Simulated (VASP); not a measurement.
# AlAs: a GW gap and what it depends on, part 2 of 2

How far does the GW correction to the gap of AlAs depend on the settings? The starting structure is a measured crystal structure from the Crystallography Open Database. Cell and atoms stay as given.

VASP 6.6.1.

Results so far: G0W0 (response cutoff 100 eV, 4×4×4 mesh) 1.86 eV; G0W0 (response cutoff 160 eV, 4×4×4 mesh) 1.96 eV; G0W0 (response cutoff 240 eV, 4×4×4 mesh) 2.02 eV.

## 5. GW0 with iterated eigenvalues (response cutoff 160 eV, 4×4×4 mesh)

Level of this step: evGW0 on LDA; plane waves and PAW (As_GW, Al_GW) (VASP).

It reads the orbitals and their derivatives (WAVECAR and WAVEDER) of a run with the empty bands, which follows a ground-state run; neither is shown.

The input, INCAR:

```
SYSTEM = AlAs
PREC = Accurate
ENCUT = 300
ISMEAR = 0
SIGMA = 0.01
LREAL = .FALSE.
GGA = CA
NBANDS = 212
ALGO = EVGW0
NELMGW = 4
ENCUTGW = 160
NOMEGA = 40
PRECFOCK = Fast
NBANDSGW = 12
LWAVE = .FALSE.
LCHARG = .FALSE.
```

The input, POSCAR:

```
AlAs
1.0
    0.0000000000      2.8304000000      2.8304000000
    2.8304000000      0.0000000000      2.8304000000
    2.8304000000      2.8304000000      0.0000000000
As Al
1 1
Direct
    0.7500000000      0.7500000000      0.7500000000
    0.0000000000      0.0000000000      0.0000000000
```

The input, KPOINTS:

```
Automatic mesh
0
Gamma
4 4 4
0 0 0
```

PAW data sets: As_GW and Al_GW (LDA family, release 64).

Command:

```bash
$ mpirun -np 4 vasp_std
```

Output:

```text
[banner, memory and clock lines left out]
running    4 mpi-ranks, on    1 nodes
[...]
[... a notice as in an earlier step ...]

 LDA part: xc-table for (Slater(with rela. corr.)+CA(PZ))
 , standard interpolation
 found WAVECAR, reading the header
 POSCAR, INCAR and KPOINTS ok, starting setup
[...]
reading WAVECAR
 the WAVECAR file was read successfully
 initial charge from wavefunction
 available memory per node:    182.55 GB, setting MAXMEM to    186928

 The Fermi energy was updated, please check that it is located mid-gap
 values below the HOMO (VB) or above the LUMO (CB) will cause erroneous energies
 E-fermi :   4.0754

 calculate exact exchange contribution
 the WAVEDER file was read successfully
energies w=
    0.000    0.000    0.549    0.000    1.095    0.000    1.635    0.000
    2.165    0.000    2.686    0.000    3.195    0.000    3.692    0.000
    4.179    0.000    4.656    0.000    5.124    0.000    5.586    0.000
[...]
total number of BLAS operations        223.80 Gflops
NQ=   4    0.2500    0.2500    0.0000,
|.........|.........|.........|.........|.........|.........|.........|.........
 performed        973000 updates of chi_q(r,r)
 total number of BLAS operations        318.35 Gflops
NQ=   5    0.5000    0.2500    0.0000,
|.........|.........|.........|.........|.........|.........|.........|.........
 performed       1374000 updates of chi_q(r,r)
 total number of BLAS operations        461.39 Gflops
NQ=   6   -0.2500    0.2500    0.0000,
|.........|.........|.........|.........|.........|.........|.........|.........
 performed       1734000 updates of chi_q(r,r)
 total number of BLAS operations        588.71 Gflops
NQ=   7    0.5000    0.5000    0.0000,
|.........|.........|.........|.........|.........|.........|.........|.........
 performed       1952000 updates of chi_q(r,r)
 total number of BLAS operations        674.84 Gflops
NQ=   8   -0.2500    0.5000    0.2500,
|.........|.........|.........|.........|.........|.........|.........|.........
 performed       2231000 updates of chi_q(r,r)
 total number of BLAS operations        771.57 Gflops
 resolving degeneracies of screened two electron integrals

 calculate QP shifts <psi_nk| G(iteration)W_0 |psi_nk>: iteration 4
 entering main loop
```

Elapsed: 2.4 min, on 4 MPI ranks of AMD EPYC 7R43, shared host; peak memory 0.7 GiB; 9.6 min of CPU time.

Parts of OUTCAR (step 5):

```text
 QP shifts <psi_nk| G(iteration)W_0 |psi_nk>: iteration 2
 k-point   1 :       0.0000    0.0000    0.0000
  band No. old QP-enery  QP-energies   sigma(KS)   T+V_ion+V_H  V^pw_x(r,r')   Z            occupation Imag(sigma)
      1      -8.9036      -9.0373     -11.7870       2.6792     -17.8924       0.6549       2.0000       1.1006
      2       2.9607       2.8846     -12.0777      14.9387     -13.2710       0.7638       2.0000       0.0416
      3       2.9607       2.8846     -12.0777      14.9387     -13.2710       0.7638       2.0000       0.0416
      4       2.9607       2.8846     -12.0777      14.9387     -13.2710       0.7638       2.0000       0.0416
      5       5.9160       5.9850      -9.6121      15.6183      -5.5777       0.7651       0.0000      -0.1416
      6       7.9543       8.0043      -9.0253      17.0458      -4.5444       0.7556       0.0000      -0.1511
      7       7.9543       8.0043      -9.0253      17.0458      -4.5444       0.7556       0.0000      -0.1511
      8       7.9543       8.0043      -9.0253      17.0458      -4.5444       0.7556       0.0000      -0.1511
    ...

 QP shifts <psi_nk| G(iteration)W_0 |psi_nk>: iteration 3
 k-point   1 :       0.0000    0.0000    0.0000
  band No. old QP-enery  QP-energies   sigma(KS)   T+V_ion+V_H  V^pw_x(r,r')   Z            occupation Imag(sigma)
      1      -9.0373      -9.0747     -11.7736       2.6792     -17.8924       0.6558       2.0000       1.1050
      2       2.8846       2.8710     -12.0720      14.9387     -13.2710       0.7636       2.0000       0.0418
      3       2.8846       2.8710     -12.0720      14.9387     -13.2710       0.7636       2.0000       0.0418
      4       2.8846       2.8710     -12.0720      14.9387     -13.2710       0.7636       2.0000       0.0418
      5       5.9850       5.9927      -9.6232      15.6183      -5.5777       0.7657       0.0000      -0.1422
      6       8.0043       8.0120      -9.0313      17.0458      -4.5444       0.7565       0.0000      -0.1514
      7       8.0043       8.0120      -9.0313      17.0458      -4.5444       0.7565       0.0000      -0.1514
      8       8.0043       8.0120      -9.0313      17.0458      -4.5444       0.7565       0.0000      -0.1514
    ...

 QP shifts <psi_nk| G(iteration)W_0 |psi_nk>: iteration 4
 k-point   1 :       0.0000    0.0000    0.0000
  band No. old QP-enery  QP-energies   sigma(KS)   T+V_ion+V_H  V^pw_x(r,r')   Z            occupation Imag(sigma)
      1      -9.0747      -9.0845     -11.7688       2.6792     -17.8924       0.6560       2.0000       1.1073
      2       2.8710       2.8683     -12.0713      14.9387     -13.2710       0.7636       2.0000       0.0418
      3       2.8710       2.8683     -12.0713      14.9387     -13.2710       0.7636       2.0000       0.0418
      4       2.8710       2.8683     -12.0713      14.9387     -13.2710       0.7636       2.0000       0.0418
      5       5.9927       5.9934      -9.6246      15.6183      -5.5777       0.7657       0.0000      -0.1422
      6       8.0120       8.0131      -9.0323      17.0458      -4.5444       0.7565       0.0000      -0.1514
      7       8.0120       8.0131      -9.0323      17.0458      -4.5444       0.7565       0.0000      -0.1514
      8       8.0120       8.0131      -9.0323      17.0458      -4.5444       0.7565       0.0000      -0.1514
    ...

[... 3 parts as in an earlier step ...]

[... 1 further part left out ...]
[key lines of the parts left out:]
E-fermi :   4.0754
```

GW0 with iterated eigenvalues (response cutoff 160 eV, 4×4×4 mesh): the quasiparticle gap on this mesh is 2.088 eV, +0.785 eV from the LDA gap on the same points, with 212 bands.

## 6. G0W0 (response cutoff 100 eV, 5×5×5 mesh)

It reads the orbitals and their derivatives (WAVECAR and WAVEDER) of a run with the empty bands, which follows a ground-state run; neither is shown.

Changes to INCAR since step 5:

```diff
@@ -7,6 +7,6 @@
 GGA = CA
-NBANDS = 212
+NBANDS = 104
 ALGO = EVGW0
-NELMGW = 4
-ENCUTGW = 160
+NELMGW = 1
+ENCUTGW = 100
 NOMEGA = 40
```

POSCAR is that of step 5.

The input, KPOINTS:

```
Automatic mesh
0
Gamma
5 5 5
0 0 0
```

Command:

```bash
$ mpirun -np 4 vasp_std
```

Output:

```text
[banner, memory and clock lines left out]
running    4 mpi-ranks, on    1 nodes
[...]
[... a notice as in an earlier step ...]

 LDA part: xc-table for (Slater(with rela. corr.)+CA(PZ))
 , standard interpolation
 found WAVECAR, reading the header
 POSCAR, INCAR and KPOINTS ok, starting setup
[...]
reading WAVECAR
 the WAVECAR file was read successfully
 initial charge from wavefunction
 available memory per node:    184.04 GB, setting MAXMEM to    188453

 The Fermi energy was updated, please check that it is located mid-gap
 values below the HOMO (VB) or above the LUMO (CB) will cause erroneous energies
 E-fermi :   4.1678

 calculate exact exchange contribution
 the WAVEDER file was read successfully
energies w=
    0.000    0.000    0.645    0.000    1.287    0.000    1.921    0.000
    2.545    0.000    3.157    0.000    3.755    0.000    4.341    0.000
    4.913    0.000    5.474    0.000    6.025    0.000    6.568    0.000
[...]
total number of BLAS operations        104.54 Gflops
NQ=   6   -0.4000    0.2000    0.0000,
|.........|.........|.........|.........|.........|.........|.........|.........
 performed       1524000 updates of chi_q(r,r)
 total number of BLAS operations        133.27 Gflops
NQ=   7   -0.2000    0.2000    0.0000,
|.........|.........|.........|.........|.........|.........|.........|.........
 performed       1836000 updates of chi_q(r,r)
 total number of BLAS operations        158.75 Gflops
NQ=   8    0.4000    0.4000    0.0000,
|.........|.........|.........|.........|.........|.........|.........|.........
 performed       2068000 updates of chi_q(r,r)
 total number of BLAS operations        178.85 Gflops
NQ=   9   -0.4000    0.4000    0.0000,
|.........|.........|.........|.........|.........|.........|.........|.........
 performed       2380000 updates of chi_q(r,r)
 total number of BLAS operations        204.83 Gflops
NQ=  10   -0.4000    0.4000    0.2000,
|.........|.........|.........|.........|.........|.........|.........|.........
 performed       2772000 updates of chi_q(r,r)
 total number of BLAS operations        239.41 Gflops
 resolving degeneracies of screened two electron integrals

 calculate QP shifts <psi_nk| G(iteration)W_0 |psi_nk>: iteration 1
 entering main loop
```

Elapsed: 41 s, on 4 MPI ranks; peak memory 0.56 GiB; 2.7 min of CPU time.

Parts of OUTCAR (step 6):

```text
 QP shifts <psi_nk| G(iteration)W_0 |psi_nk>: iteration 1
 for sc-GW calculations column KS-energies equals QP-energies in previous step
 and V_xc(KS)=  KS-energies - (<T + V_ion + V_H > + <T+V_H+V_ion>^1  + <V_x>^1)
 k-point   1 :       0.0000    0.0000    0.0000
  band No.  KS-energies  QP-energies   sigma(KS)   V_xc(KS)     V^pw_x(r,r')   Z            occupation Imag(sigma)
      1      -8.5006      -8.7635     -11.5606     -11.1592     -17.9022       0.6550       2.0000       1.1529
      2       3.3977       3.1005     -11.9011     -11.5112     -13.1178       0.7623       2.0000       0.0827
      3       3.3977       3.1005     -11.9011     -11.5112     -13.1178       0.7623       2.0000       0.0827
      4       3.3977       3.1005     -11.9011     -11.5112     -13.1178       0.7623       2.0000       0.0827
      5       5.2647       6.0164      -9.3646     -10.3401      -5.7619       0.7706       0.0000      -0.0753
      6       7.6313       8.0409      -8.8698      -9.4141      -4.6019       0.7525       0.0000      -0.1079
      7       7.6313       8.0409      -8.8698      -9.4141      -4.6019       0.7525       0.0000      -0.1079
      8       7.6313       8.0409      -8.8698      -9.4141      -4.6019       0.7525       0.0000      -0.1079
    ...

[... 1 part as in an earlier step ...]

[... 2 further parts left out ...]
[key lines of the parts left out:]
E-fermi :   4.1678
```

G0W0 (response cutoff 100 eV, 5×5×5 mesh): the quasiparticle gap on this mesh is 2.117 eV, +0.577 eV from the LDA gap on the same points, with 104 bands.

## 7. G0W0 (response cutoff 100 eV, 4×4×4 mesh, 8 empty bands)

It reads the orbitals and their derivatives (WAVECAR and WAVEDER) of a run with the empty bands, which follows a ground-state run; neither is shown.

Changes to INCAR since step 6:

```diff
@@ -7,3 +7,3 @@
 GGA = CA
-NBANDS = 104
+NBANDS = 12
 ALGO = EVGW0
```

POSCAR is that of step 6.

The input, KPOINTS:

```
Automatic mesh
0
Gamma
4 4 4
0 0 0
```

Command:

```bash
$ mpirun -np 4 vasp_std
```

Output:

```text
[banner, memory and clock lines left out]
running    4 mpi-ranks, on    1 nodes
[...]
[... a notice as in an earlier step ...]

 LDA part: xc-table for (Slater(with rela. corr.)+CA(PZ))
 , standard interpolation
 found WAVECAR, reading the header
 POSCAR, INCAR and KPOINTS ok, starting setup
[...]
reading WAVECAR
 the WAVECAR file was read successfully
 initial charge from wavefunction
 available memory per node:    182.63 GB, setting MAXMEM to    187015

 The Fermi energy was updated, please check that it is located mid-gap
 values below the HOMO (VB) or above the LUMO (CB) will cause erroneous energies
 E-fermi :   4.0754

 calculate exact exchange contribution
 the WAVEDER file was read successfully
energies w=
    0.000    0.000    0.592    0.000    1.179    0.000    1.761    0.000
    2.332    0.000    2.893    0.000    3.441    0.000    3.977    0.000
    4.502    0.000    5.015    0.000    5.520    0.000    6.017    0.000
[...]
total number of BLAS operations          3.04 Gflops
NQ=   4    0.2500    0.2500    0.0000,
|.........|.........|.........|.........|.........|.........|.........|.........
 performed         46000 updates of chi_q(r,r)
 total number of BLAS operations          4.22 Gflops
NQ=   5    0.5000    0.2500    0.0000,
|.........|.........|.........|.........|.........|.........|.........|.........
 performed         66000 updates of chi_q(r,r)
 total number of BLAS operations          6.02 Gflops
NQ=   6   -0.2500    0.2500    0.0000,
|.........|.........|.........|.........|.........|.........|.........|.........
 performed         84000 updates of chi_q(r,r)
 total number of BLAS operations          7.41 Gflops
NQ=   7    0.5000    0.5000    0.0000,
|.........|.........|.........|.........|.........|.........|.........|.........
 performed         94000 updates of chi_q(r,r)
 total number of BLAS operations          8.39 Gflops
NQ=   8   -0.2500    0.5000    0.2500,
|.........|.........|.........|.........|.........|.........|.........|.........
 performed        107000 updates of chi_q(r,r)
 total number of BLAS operations          9.68 Gflops
 resolving degeneracies of screened two electron integrals

 calculate QP shifts <psi_nk| G(iteration)W_0 |psi_nk>: iteration 1
 entering main loop
```

It took 4.6 s on 4 MPI ranks; peak memory 0.36 GiB.

Parts of OUTCAR (step 7):

```text
 QP shifts <psi_nk| G(iteration)W_0 |psi_nk>: iteration 1
 for sc-GW calculations column KS-energies equals QP-energies in previous step
 and V_xc(KS)=  KS-energies - (<T + V_ion + V_H > + <T+V_H+V_ion>^1  + <V_x>^1)
 k-point   1 :       0.0000    0.0000    0.0000
  band No.  KS-energies  QP-energies   sigma(KS)   V_xc(KS)     V^pw_x(r,r')   Z            occupation Imag(sigma)
      1      -8.4758      -8.3053     -10.8986     -11.1550     -17.8924       0.6648       2.0000       1.5468
      2       3.4242       4.0880     -10.6591     -11.5145     -13.2710       0.7759       2.0000       0.0882
      3       3.4242       4.0880     -10.6591     -11.5145     -13.2710       0.7759       2.0000       0.0882
      4       3.4242       4.0880     -10.6591     -11.5145     -13.2710       0.7759       2.0000       0.0882
      5       5.2815       6.8906      -8.2736     -10.3367      -5.5777       0.7799       0.0000      -0.0919
      6       7.6373       9.0656      -7.5591      -9.4085      -4.5444       0.7723       0.0000      -0.1192
      7       7.6373       9.0656      -7.5591      -9.4085      -4.5444       0.7723       0.0000      -0.1192
      8       7.6373       9.0656      -7.5591      -9.4085      -4.5444       0.7723       0.0000      -0.1192
    ...

[... 1 part as in an earlier step ...]

[... 2 further parts left out ...]
[key lines of the parts left out:]
E-fermi :   4.0754
```

G0W0 (response cutoff 100 eV, 4×4×4 mesh, 8 empty bands): the quasiparticle gap on this mesh is 1.667 eV, +0.365 eV from the LDA gap on the same points, with 12 bands.

## 8. Comparison

```csv
run,LDA gap on the mesh (eV),GW gap (eV),correction (eV),bands
"G0W0 (response cutoff 100 eV, 4×4×4 mesh)",1.302,1.856,0.553,104
"G0W0 (response cutoff 160 eV, 4×4×4 mesh)",1.302,1.963,0.661,212
"G0W0 (response cutoff 240 eV, 4×4×4 mesh)",1.302,2.02,0.717,384
"GW0 with iterated eigenvalues (response cutoff 160 eV, 4×4×4 mesh)",1.302,2.088,0.785,212
"G0W0 (response cutoff 100 eV, 5×5×5 mesh)",1.54,2.117,0.577,104
"G0W0 (response cutoff 100 eV, 4×4×4 mesh, 8 empty bands)",1.302,1.667,0.365,12
```

## 9. What came out

| Quantity | Value |
| --- | --- |
| gap, G0W0 (response cutoff 100 eV, 4×4×4 mesh) | 1.856 eV |
| gap, G0W0 (response cutoff 160 eV, 4×4×4 mesh) | 1.963 eV |
| gap, G0W0 (response cutoff 240 eV, 4×4×4 mesh) | 2.020 eV |
| gap, GW0 with iterated eigenvalues (response cutoff 160 eV, 4×4×4 mesh) | 2.088 eV |
| gap, G0W0 (response cutoff 100 eV, 5×5×5 mesh) | 2.117 eV |
| gap, G0W0 (response cutoff 100 eV, 4×4×4 mesh, 8 empty bands) | 1.667 eV |

What this shows: The correction to the LDA gap of AlAs is +0.553 eV at a response cutoff of 100 eV, +0.661 eV at a response cutoff of 160 eV, +0.717 eV at a response cutoff of 240 eV. The number of bands rises with the cutoff. On a 5×5×5 mesh in place of 4×4×4 the correction is +0.577 eV against +0.553 eV. The LDA gap lies between other k-points on the two meshes (0.0000 0.0000 0.0000 to 0.4000 0.4000 0.0000 against 0.0000 0.0000 0.0000 to 0.5000 0.5000 0.0000), so the two corrections belong to different transitions. Iterating the eigenvalues in G raises the gap by +0.125 eV. With 8 empty bands alone, a slip made on purpose, the correction is +0.365 eV against +0.553 eV. Errors of the two band edges can cancel in a gap, so a value close to the better runs would prove nothing. From a response cutoff of 160 to 240 eV the correction still moves by +0.056 eV, so cutoff and bands aren't shown to be converged. The LDA gap along the bands, from another run on this structure, is 1.333 eV. On the 4×4×4 mesh it is 1.302 eV, lower, since the two runs differ in mesh, cutoff and data sets. On the 5×5×5 mesh it is 1.540 eV, so this mesh misses the band edges. Further runs on this material are not shown.

[Lines on the potential files, build, host, timing and source positions are cut from VASP's logs without a mark.]

[Logs are printed without paths, hosts, clocks, repeated set-up lines and the standing remarks that a program may print on its own settings, such as how far it seeks lower states.]

[Hosts, paths, dates, database ids (printed as entryN), source tags and the programs' standing remarks are cut or masked in the printed files.]
